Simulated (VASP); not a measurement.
The system is TiPd.

```
Pd Ti
1.0
     2.81471    0.00000    0.00000
     0.00000    2.81471    0.00000
     0.00000    0.00000    3.86576
Pd Ti
1 1
Direct
  0.50000 0.50000 0.50000
  0.00000 0.00000 0.00000
```

The cell comes from a database or a generator and needn't be the stable form of this composition.

```yaml
Program: VASP 6.6.1
Task: relaxation of cell and atoms
Functional: PBE
Potentials_or_basis: VASP PAW PBE potentials, release 64 (Pd, Ti_sv)
Cutoff: 600 eV
k_mesh: 9 × 9 × 7
Occupations: fermi-dirac, width 0.05 eV
Spin: no spin polarisation
```

At the start: pressure 2.9 GPa; volume 15.31 Å³/atom.

Q: How do energy, volume and symmetry change on relaxing?

A: Over 5 steps the energy falls by 2.8 meV/atom and the volume is 15.60 Å³/atom (+1.9 %); space group P4/mmm (No. 123, to 0.05 Å).

The path:
| step | energy change (eV) | largest force (eV/Å) | pressure (GPa) | volume (Å³) |
| --- | --- | --- | --- | --- |
| 1 | 0.0000 | 0.0000 | 2.86 | 30.63 |
| 2 | 0.0015 | 0.0000 | -3.18 | 31.86 |
| 3 | -0.0051 | 0.0000 | -0.08 | 31.19 |
| 4 | -0.0055 | 0.0000 | -0.05 | 31.19 |
| 5 | -0.0056 | 0.0000 | -0.01 | 31.20 |

Final structure:
```yaml
crystal:
  lattice:
    - [2.84167, 0.00000, 0.00000]
    - [0.00000, 2.84167, 0.00000]
    - [0.00000, 0.00000, 3.86314]
  atoms:
    - { symbol: Pd, position: [0.50000, 0.50000, 0.50000] }
    - { symbol: Ti, position: [0.00000, 0.00000, 0.00000] }
```

Time and hardware: the PBE cell relaxation behind this (2 atoms in its input) needed 39 s on one MPI rank of Intel Xeon 6975P-C (Granite Rapids). Launch command: `mpirun -np 1 vasp_std > vasp.out`. The host was shared with other jobs.
